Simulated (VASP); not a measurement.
# Li3NiF6 (Fm-3m) in VASP: single point with PBEsol

Aim: the single point of Li3NiF6 with PBEsol.

Everything below comes from runs of VASP 6.6.1. Logs are shortened: lines on timing, memory, paths and dates and some standing lists are left out, and cuts for length are marked.

### Step 1. The cell of the first run

Symmetry: Fm-3m, No. 225, cubic system. The conventional cell has a = 7.632 Å, b = 7.632 Å, c = 7.632 Å, α = 90.00°, β = 90.00°, γ = 90.00°. Within 3.6 Å of Li (site symmetry -43m) lie 12 F at 2.70 Å and 4 Li at 3.30 Å and 4 Ni at 3.30 Å. Within 2.6 Å of Li (site symmetry m-3m) lie 6 F at 1.95 Å. Within 2.5 Å of Ni (site symmetry m-3m) lie 6 F at 1.87 Å. Within 2.5 Å of F (site symmetry 4mm) lie 1 Ni at 1.87 Å and 1 Li at 1.95 Å.

### Step 2. Single point, PBEsol, collinear spin, ferromagnetic start

Input file INCAR:

```
SYSTEM = Li3NiF6
  PREC = Accurate
  ENCUT = 520
  EDIFF = 1E-7
  ISMEAR = -1
  SIGMA = 0.05
  LREAL = .False.
  LASPH = .True.
  NELM = 150
  ALGO = Normal
  ISIF = 2
  LWAVE = .False.
  LCHARG = .False.
  ISPIN = 2
  MAGMOM = 0 0 0 2 0 0 0 0 0 0
  LORBIT = 11
  LMAXMIX = 4
  GGA = PS
  NBANDS = 46
```

Input file KPOINTS:

```
Automatic mesh
0
Gamma
  5 5 5
  0 0 0
```

Input file POSCAR:

```
Li3NiF6
1.0
    0.0000000000      3.8161800000      3.8161800000
    3.8161800000      0.0000000000      3.8161800000
    3.8161800000      3.8161800000      0.0000000000
Li Ni F
3 1 6
Direct
    0.2500000000      0.2500000000      0.2500000000
    0.7500000000      0.7500000000      0.7500000000
    0.5000000000      0.5000000000      0.5000000000
    0.0000000000      0.0000000000      0.0000000000
    0.2450400000      0.2450400000      0.7549600000
    0.2450400000      0.7549600000      0.7549600000
    0.7549600000      0.7549600000      0.2450400000
    0.2450400000      0.7549600000      0.2450400000
    0.7549600000      0.2450400000      0.7549600000
    0.7549600000      0.2450400000      0.2450400000
```

Potentials or basis: VASP PAW PBE potentials, release 64 (Li_sv, Ni, F).

The run is started by

```bash
$ cat potpaw_PBE.64/Li_sv/POTCAR potpaw_PBE.64/Ni/POTCAR potpaw_PBE.64/F/POTCAR > POTCAR
$ mpirun -np 1 vasp_std > vasp.out
```

OUTCAR:

```text
SYSTEM = Li3NiF6
   PREC = Accurate
   ENCUT = 520
   EDIFF = 1E-7
   ISMEAR = -1
   LREAL = .False.
   LASPH = .True.
   NELM = 150
   ISIF = 2
   ISPIN = 2
   LORBIT = 11
   GGA = PS

 ion  position               nearest neighbor table
   1  0.250  0.250  0.250-
   2  0.750  0.750  0.750-
   3  0.500  0.500  0.500-   5 1.95   6 1.95   7 1.95   8 1.95   9 1.95  10 1.95
   4  0.000  0.000  0.000-   5 1.87   6 1.87   7 1.87   8 1.87   9 1.87  10 1.87
   5  0.245  0.245  0.755-   4 1.87   3 1.95
   6  0.245  0.755  0.755-   4 1.87   3 1.95
   7  0.755  0.755  0.245-   4 1.87   3 1.95
   8  0.245  0.755  0.245-   4 1.87   3 1.95
   9  0.755  0.245  0.755-   4 1.87   3 1.95
  10  0.755  0.245  0.245-   4 1.87   3 1.95

  LATTYP: Found a face centered cubic cell.
 ALAT       =     7.6323600000

  Lattice vectors:

 A1 = (   0.0000000000,   3.8161800000,   3.8161800000)
 A2 = (   3.8161800000,   0.0000000000,   3.8161800000)
 A3 = (   3.8161800000,   3.8161800000,   0.0000000000)

Analysis of symmetry for initial positions (statically):
=====================================================================
 Subroutine PRICEL returns:
 Original cell was already a primitive cell.

 Routine SETGRP: Setting up the symmetry group for a
 face centered cubic supercell.

 Subroutine GETGRP returns: Found 48 space group operations
 (whereof 48 operations were pure point group operations)
 out of a pool of 48 trial point group operations.

The static configuration has the point symmetry O_h .

Analysis of symmetry for dynamics (positions and initial velocities):
=====================================================================
 Subroutine PRICEL returns:
 Original cell was already a primitive cell.

 Routine SETGRP: Setting up the symmetry group for a
 face centered cubic supercell.

 Subroutine GETGRP returns: Found 48 space group operations
 (whereof 48 operations were pure point group operations)
 out of a pool of 48 trial point group operations.

The dynamic configuration has the point symmetry O_h .

Analysis of structural, dynamic, and magnetic symmetry:
=====================================================================
 Subroutine PRICEL returns:
 Original cell was already a primitive cell.

 Routine SETGRP: Setting up the symmetry group for a
 face centered cubic supercell.

 Subroutine GETGRP returns: Found 48 space group operations
 (whereof 48 operations were pure point group operations)
 out of a pool of 48 trial point group operations.

The overall configuration has the point symmetry O_h .

 Subroutine INISYM returns: Found 48 space group operations
 (whereof 48 operations are pure point group operations),
 and found     1 'primitive' translations

----------------------------------------------------------------------------------------

                                     Primitive cell

  volume of cell :     111.1518

  direct lattice vectors                    reciprocal lattice vectors
     0.000000000  3.816180000  3.816180000    -0.131021073  0.131021073  0.131021073
     3.816180000  0.000000000  3.816180000     0.131021073 -0.131021073  0.131021073
     3.816180000  3.816180000  0.000000000     0.131021073  0.131021073 -0.131021073

  length of vectors
     5.396893512  5.396893512  5.396893512     0.226935156  0.226935156  0.226935156

  position of ions in fractional coordinates (direct lattice)
     0.250000000  0.250000000  0.250000000
     0.750000000  0.750000000  0.750000000
     0.500000000  0.500000000  0.500000000
     0.000000000  0.000000000  0.000000000
     0.245040000  0.245040000  0.754960000
     0.245040000  0.754960000  0.754960000
     0.754960000  0.754960000  0.245040000
     0.245040000  0.754960000  0.245040000
     0.754960000  0.245040000  0.754960000
     0.754960000  0.245040000  0.245040000

  ion indices of the primitive-cell ions
   primitive index   ion index
                 1           1
                 2           2
                 3           3
                 4           4
                 5           5
                 6           6
                 7           7
                 8           8
                 9           9
                10          10

----------------------------------------------------------------------------------------

 KPOINTS: Automatic mesh

Automatic generation of k-mesh.
 Grid dimensions read from file:
 generate k-points for:    5    5    5

 Generating k-lattice:

  Cartesian coordinates                     Fractional coordinates (reciprocal lattice)
    -0.026204215  0.026204215  0.026204215     0.200000000  0.000000000  0.000000000
     0.026204215 -0.026204215  0.026204215     0.000000000  0.200000000  0.000000000
     0.026204215  0.026204215 -0.026204215     0.000000000  0.000000000  0.200000000

  Length of vectors
     0.045387031  0.045387031  0.045387031

  Shift w.r.t. Gamma in fractional coordinates (k-lattice)
     0.000000000  0.000000000  0.000000000

 Subroutine IBZKPT returns following result:
 ===========================================

 Found     10 irreducible k-points:

 Following reciprocal coordinates:
            Coordinates               Weight
  0.000000  0.000000  0.000000      1.000000
  0.200000  0.000000  0.000000      8.000000
  0.400000  0.000000  0.000000      8.000000
  0.200000  0.200000  0.000000      6.000000
  0.400000  0.200000  0.000000     24.000000
 -0.400000  0.200000  0.000000     24.000000
 -0.200000  0.200000  0.000000     12.000000
  0.400000  0.400000  0.000000      6.000000
 -0.400000  0.400000  0.000000     12.000000
 -0.400000  0.400000  0.200000     24.000000
   k-points           NKPTS =     10   k-points in BZ     NKDIM =     10   number of bands    NBANDS=     46
   number of dos      NEDOS =    301   number of ions     NIONS =     10
   total plane-waves  NPLWV =  64000
   dimension x,y,z NGX =    40 NGY =   40 NGZ =   40
   dimension x,y,z NGXF=    80 NGYF=   80 NGZF=   80
   ions per type =               3   1   6
   NGX,Y,Z   is equivalent  to a cutoff of  12.32, 12.32, 12.32 a.u.
   NGXF,Y,Z  is equivalent  to a cutoff of  24.64, 24.64, 24.64 a.u.
 SYSTEM =  Li3NiF6
   PREC   = accura    normal or accurate (medium, high low for compatibility)
   ISTART =      0    job   : 0-new  1-cont  2-samecut
   ICHARG =      2    charge: 1-file 2-atom 10-const
   ISPIN  =      2    spin polarized calculation?
   LNONCOLLINEAR =      F non collinear calculations
   LSORBIT =      F    spin-orbit coupling
   LASPH  =      T    aspherical Exc in radial PAW
   ENCUT  =  520.0 eV  38.22 Ry    6.18 a.u.  10.03 10.03 10.03*2*pi/ulx,y,z
   NELM   =    150;   NELMIN=  2; NELMDL= -5     # of ELM steps
   EDIFF  = 0.1E-06   stopping-criterion for ELM
   LREAL  =      F    real-space projection
   EDIFFG = 0.1E-05   stopping-criterion for IOM
   NSW    =      0    number of steps for IOM
   IBRION =     -1    ionic relax: 0-MD 1-quasi-New 2-CG
   NFREE  =      0    steps in history (QN), initial steepest desc. (CG)
   ISIF   =      2    stress and relaxation
   ISYM   =      2    0-nonsym 1-usesym 2-fastsym
   POTIM  = 0.5000    time-step for ionic-motion
   TEBEG  =    0.0;   TEEND  =   0.0 temperature during run
   PSTRESS=    0.0 pullay stress
   NELECT =      61.0000    total number of electrons
   NUPDOWN=      -1.0000    fix difference up-down
   EMIN   =  10.00;   EMAX   =-10.00  energy-range for DOS
   EFERMI =   0.00;   METHOD = LEGACY
   ISMEAR =    -1;   SIGMA  =   0.05  broadening in eV -4-tet -1-fermi 0-gaus
   EFERMI_NEDOS =   21; number of points for ismear=-14 and -15
   IALGO  =     38    algorithm
   IMIX   =      4    mixing-type and parameters
     AMIX     =   0.40;   BMIX     =  1.00
     AMIX_MAG =   1.60;   BMIX_MAG =  1.00
  volume/ion in A,a.u.               =      11.12        75.01
  Fermi-wavevector in a.u.,A,eV,Ry     =   1.340333  2.532861 24.442752  1.796492
  Thomas-Fermi vector in A             =   2.468654
   LORBIT       =     11    0 simple, 1 ext, 2 COOP (PROOUT), +10 PAW based schemes
   GGA     = PS    functional components
   LHFCALC =     F    Hartree Fock is set to
   AEXX    =    0.0000 exact exchange contribution
   IVDW    =     0    specifies the selected vdW correction
   LEPSILON=     F    determine dielectric tensor
   LRPA    =     F    only Hartree local field effects (RPA)
 spin polarized calculation
  energy-cutoff  :      520.00
  volume of cell :      111.15
 maximum number of plane-waves:      3008
   NGX = 21   NGY = 21   NGZ = 21

 number of electron      60.9999957 magnetization       1.0000113

 Free energy of the ion-electron system (eV)
  ---------------------------------------------------
  ext. energy  EPLUGINS =         0.00000000
  ---------------------------------------------------
  free energy    TOTEN  =       -46.16064872 eV

  energy without entropy =      -46.12453099  energy(sigma->0) =      -46.14258986

 E-fermi :   0.4969     XC(G=0):  -9.3258

 val. band max:        0.4915255839   @ k =  -0.4000   0.2000   0.0000
 cond. band min:       0.5667040667   @ k =  -0.4000   0.4000   0.2000
 fundamental gap:      0.0751784828
 Fermi energy:         0.4969237351

 spin component 1

 k-point     1 :       0.0000    0.0000    0.0000
  band No.  band energies     occupation
      1     -44.3145      1.00000
      2     -44.3133      1.00000
      3     -41.6880      1.00000
      4     -22.1072      1.00000
      5     -21.3975      1.00000
      6     -21.3975      1.00000
[... 34 lines left out ...]
     41      12.1102      0.00000
     42      12.1102      0.00000
[... 363 lines left out ...]
      1     -44.3140      1.00000
      2     -44.3138      1.00000
      3     -41.6880      1.00000
      4     -21.8662      1.00000
      5     -21.5528      1.00000
      6     -21.4198      1.00000
[... 34 lines left out ...]
     41      12.4743      0.00000
     42      14.6598      0.00000
 Fermi energy:         0.4969237351

 spin component 2

 k-point     1 :       0.0000    0.0000    0.0000
  band No.  band energies     occupation
      1     -44.3147      1.00000
      2     -44.3135      1.00000
      3     -41.6742      1.00000
      4     -22.0481      1.00000
      5     -21.3370      1.00000
      6     -21.3370      1.00000
[... 34 lines left out ...]
     41      12.1242      0.00000
     42      12.1242      0.00000
[... 363 lines left out ...]
      1     -44.3142      1.00000
      2     -44.3140      1.00000
      3     -41.6742      1.00000
      4     -21.8058      1.00000
      5     -21.4913      1.00000
      6     -21.3596      1.00000
[... 34 lines left out ...]
     41      12.6074      0.00000
     42      14.7184      0.00000
 [bands above 42 left out]

------------------------ aborting loop because EDIFF is reached ----------------------------------------

  FORCE on cell =-STRESS in cart. coord.  units (eV):
  Direction    XX          YY          ZZ          XY          YZ          ZX
  --------------------------------------------------------------------------------------
  -------------------------------------------------------------------------------------
  Total       -2.6963967     -2.6963967     -2.6963967     -0.0000000     -0.0000000      0.0000000
  in kB      -38.8667138    -38.8667138    -38.8667138     -0.0000000     -0.0000000      0.0000000
  external PRESSURE =     -38.8667138 kB  Pullay stress =       0.0000000 kB

 VOLUME and BASIS-vectors are now :
 -----------------------------------------------------------------------------
  energy-cutoff  :      520.00
  volume of cell :      111.15
      direct lattice vectors                 reciprocal lattice vectors
     0.000000000  3.816180000  3.816180000    -0.131021073  0.131021073  0.131021073
     3.816180000  0.000000000  3.816180000     0.131021073 -0.131021073  0.131021073
     3.816180000  3.816180000  0.000000000     0.131021073  0.131021073 -0.131021073

 POSITION                                       TOTAL-FORCE (eV/Angst)
 -----------------------------------------------------------------------------------
      1.90809      1.90809      1.90809        -0.000000     -0.000000     -0.000000
      5.72427      5.72427      5.72427         0.000000      0.000000     -0.000000
      3.81618      3.81618      3.81618         0.000000      0.000000     -0.000000
      0.00000      0.00000      0.00000        -0.000000     -0.000000     -0.000000
      3.81618      3.81618      1.87023         0.000000      0.000000     -0.233236
      5.76213      3.81618      3.81618         0.233236      0.000000     -0.000000
      3.81618      3.81618      5.76213         0.000000      0.000000      0.233236
      3.81618      1.87023      3.81618         0.000000     -0.233236     -0.000000
      3.81618      5.76213      3.81618         0.000000      0.233236     -0.000000
      1.87023      3.81618      3.81618        -0.233236      0.000000     -0.000000
 -----------------------------------------------------------------------------------
    total drift:                               -0.000000     -0.000000     -0.000000

  FREE ENERGIE OF THE ION-ELECTRON SYSTEM (eV)
  ---------------------------------------------------
  free  energy   TOTEN  =       -46.1606487189 eV

  energy  without entropy=      -46.1245309912  energy(sigma->0) =      -46.14258986

 total charge

# of ion       s       p       d       tot
------------------------------------------
    1        1.989   0.010   0.000   1.999
    2        1.989   0.010   0.000   1.999
    3        2.018   0.052   0.000   2.070
    4        0.410   0.638   8.148   9.195
    5        1.735   4.330   0.000   6.064
    6        1.735   4.330   0.000   6.064
    7        1.735   4.330   0.000   6.064
    8        1.735   4.330   0.000   6.064
    9        1.735   4.330   0.000   6.064
   10        1.735   4.330   0.000   6.064
--------------------------------------------------
tot         16.816  26.688   8.148  51.651

 magnetization (x)

# of ion       s       p       d       tot
------------------------------------------
    1       -0.000  -0.000   0.000  -0.000
    2       -0.000  -0.000   0.000  -0.000
    3        0.003   0.003   0.000   0.005
    4       -0.001  -0.001   0.792   0.790
    5        0.002   0.026   0.000   0.028
    6        0.002   0.026   0.000   0.028
    7        0.002   0.026   0.000   0.028
    8        0.002   0.026   0.000   0.028
    9        0.002   0.026   0.000   0.028
   10        0.002   0.026   0.000   0.028
--------------------------------------------------
tot          0.014   0.159   0.792   0.965
```

Run time: 2.7 min. Hardware: 1 thread of Intel Xeon 6975P-C, shared host; peak memory 0.32 GiB.

What came out:

```
Free energy                                           : -46.1606 eV
Largest force                                         : 0.233 eV/Å
Band gap on the k mesh                                : zero (filled and empty bands overlap)
Net moment                                            : 1.00 μB per cell
Site moments                                          : Li -0.00, +0.01 (each value once); Ni +0.79; F +0.03 μB
Valence electrons inside the program's atomic spheres : Li 2.00, 2.07 (each value once); Ni 9.20; F 6.06
```

Forces in eV/Å, atoms in the order of the input:
```
Li   0.000  0.000  0.000
Li   0.000  0.000  0.000
Li   0.000  0.000  0.000
Ni   0.000  0.000  0.000
F    0.000  0.000 -0.233
F    0.233  0.000  0.000
F    0.000  0.000  0.233
F    0.000 -0.233  0.000
F    0.000  0.233  0.000
F   -0.233  0.000  0.000
```

Caveat: the cutoff is under 1.25 times the usual one of these potentials, so pressure, stress and relaxed cells hold a basis-set (Pulay) error; the PAW data sets were made with another functional, which shifts forces and pressure a little; a cell with one magnetic atom can't hold antiferromagnetic order, which such compounds often take; semilocal functionals often make such compounds metallic where correlation or magnetic order opens a gap, which also shifts bond lengths. With open d or f shells a metallic result of PBEsol can be an artefact of self-interaction; +U or a hybrid may open a gap.
